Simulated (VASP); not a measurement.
Input of a VASP 6.6.1 run:

The input INCAR:

```
ALGO = Normal
EDIFF = 1E-6
ENCUT = 520
GGA = PS
ISIF = 2
ISMEAR = 0
ISPIN = 2
LASPH = T
LCHARG = F
LMAXMIX = 4
LORBIT = 11
LREAL = F
LWAVE = F
MAGMOM = 0 0 0 1.9 0 0 0 0 0 0
NBANDS = 56
NELM = 150
PREC = Accurate
SIGMA = 0.1
```

Contents of KPOINTS:

```
k-points
0
Gamma
  4 4 4
```

The input POSCAR:

```
Cs2KMoF6
1.0
    0.0000000000      4.5891807887      4.5891807887
    4.5891807887      0.0000000000      4.5891807887
    4.5891807887      4.5891807887      0.0000000000
K Cs Mo F
1 2 1 6
Direct
    0.5000000000      0.5000000000      0.5000000000
    0.7500000000      0.7500000000      0.7500000000
    0.2500000000      0.2500000000      0.2500000000
    0.0000000000      0.0000000000      0.0000000000
    0.7765775400      0.2234224600      0.7765775400
    0.2234224600      0.2234224600      0.7765775400
    0.7765775400      0.7765775400      0.2234224600
    0.7765775400      0.2234224600      0.2234224600
    0.2234224600      0.7765775400      0.2234224600
    0.2234224600      0.7765775400      0.7765775400
```

Potentials or basis: VASP PAW PBE potentials, release 64 (K_sv, Cs_sv, Mo_sv, F).

Launch:

```bash
$ cat potpaw_PBE.64/K_sv/POTCAR potpaw_PBE.64/Cs_sv/POTCAR potpaw_PBE.64/Mo_sv/POTCAR potpaw_PBE.64/F/POTCAR > POTCAR
$ mpirun -np 1 vasp_std > vasp.out
```

Problem. What does it give for the pressure?

Solution. -0.3 GPa.

Problem. Estimate the net moment.

Solution. 3.00 μB per cell.

Problem. Estimate the site moments.

Solution. K +0.00; Cs +0.00; Mo +2.51; F +0.04 μB.

Problem. What does it give for the band gap on the k mesh?

Solution. 1.91 eV (least direct gap 1.95 eV).

Forces on the atoms (eV/Å):
```
K    0.000  0.000  0.000
Cs   0.000  0.000  0.000
Cs   0.000  0.000  0.000
Mo   0.000  0.000  0.000
F    0.000 -0.015  0.000
F    0.000  0.000  0.015
F    0.000  0.000 -0.015
F    0.015  0.000  0.000
F    0.000  0.015  0.000
F   -0.015  0.000  0.000
```

Caveat: the PAW data sets were made with another functional, which shifts forces and pressure a little; spin-orbit coupling is left out, which moves the levels of the heavy elements. A k mesh can miss the band edges.

Timing: the PBEsol single point behind this (10 atoms in its input) took 3.9 min of wall time on one MPI rank of Intel Xeon Platinum 8488C (Sapphire Rapids). The host was shared with other jobs, which can slow a run.
